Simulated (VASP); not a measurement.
Set up this calculation in VASP 6.6.1, as the native input.

```
Task                   : md scan
Functional             : PBE
Potentials or basis    : VASP PAW PBE potentials, release 64 (Cl, Na_pv)
Cutoff                 : 390 eV
k mesh                 : 4 × 4 × 4
Occupations            : gaussian, width 0.03 eV
Spin                   : no spin polarisation
Mode name              : optical mode at Gamma along x
Step ang               : 0.04
Start ang              : -0.16
Mode mass amu          : 13.9458
Ladder                 : scan
Ladder role            : point
Ladder axis            : PREC and LREAL
Ladder value           : Normal, reciprocal space
Further INCAR settings : PREC = Normal; ALGO = Normal; EDIFF = 0.001; ISYM = 0; IBRION = 0; POTIM = 1; NSW = 9
```

The structure of NaCl lies in POSCAR:

```
NaCl
1.0
    0.0000000000      2.7940632177      2.7940632177
    2.7940632177      0.0000000000      2.7940632177
    2.7940632177      2.7940632177      0.0000000000
Cl Na
1 1
Direct
    0.5112636690      0.4887363310      0.4887363310
   -0.0173684677      0.0173684677      0.0173684677

    0.0157357016   0.0000000000   0.0000000000
   -0.0242642984   0.0000000000   0.0000000000
```

The cell is a database's computed one.

One way to write it, as run:

INCAR

```
SYSTEM = NaCl
GGA = PE
PREC = Normal
ENCUT = 390
EDIFF = 0.001
ALGO = Normal
LREAL = .FALSE.
LASPH = .TRUE.
ISMEAR = 0
SIGMA = 0.03
ISYM = 0
LWAVE = .FALSE.
LCHARG = .FALSE.
IBRION = 0
SMASS = -2
POTIM = 1
NSW = 9
NELMIN = 4
KPAR = 2
```

KPOINTS

```
Automatic mesh
0
Gamma
  4 4 4
  0 0 0
```

Potentials or basis: VASP PAW PBE potentials, release 64 (Cl, Na_pv).

Command:

```sh
$ cat potpaw_PBE.64/Cl/POTCAR potpaw_PBE.64/Na_pv/POTCAR > POTCAR
$ mpirun -np 2 vasp_std > vasp.out
```

It took 6.2 s on 2 MPI ranks on Intel(R) Xeon(R) 6975P-C (Granite Rapids), with other jobs on the host, peak memory 0.14 GiB a rank.
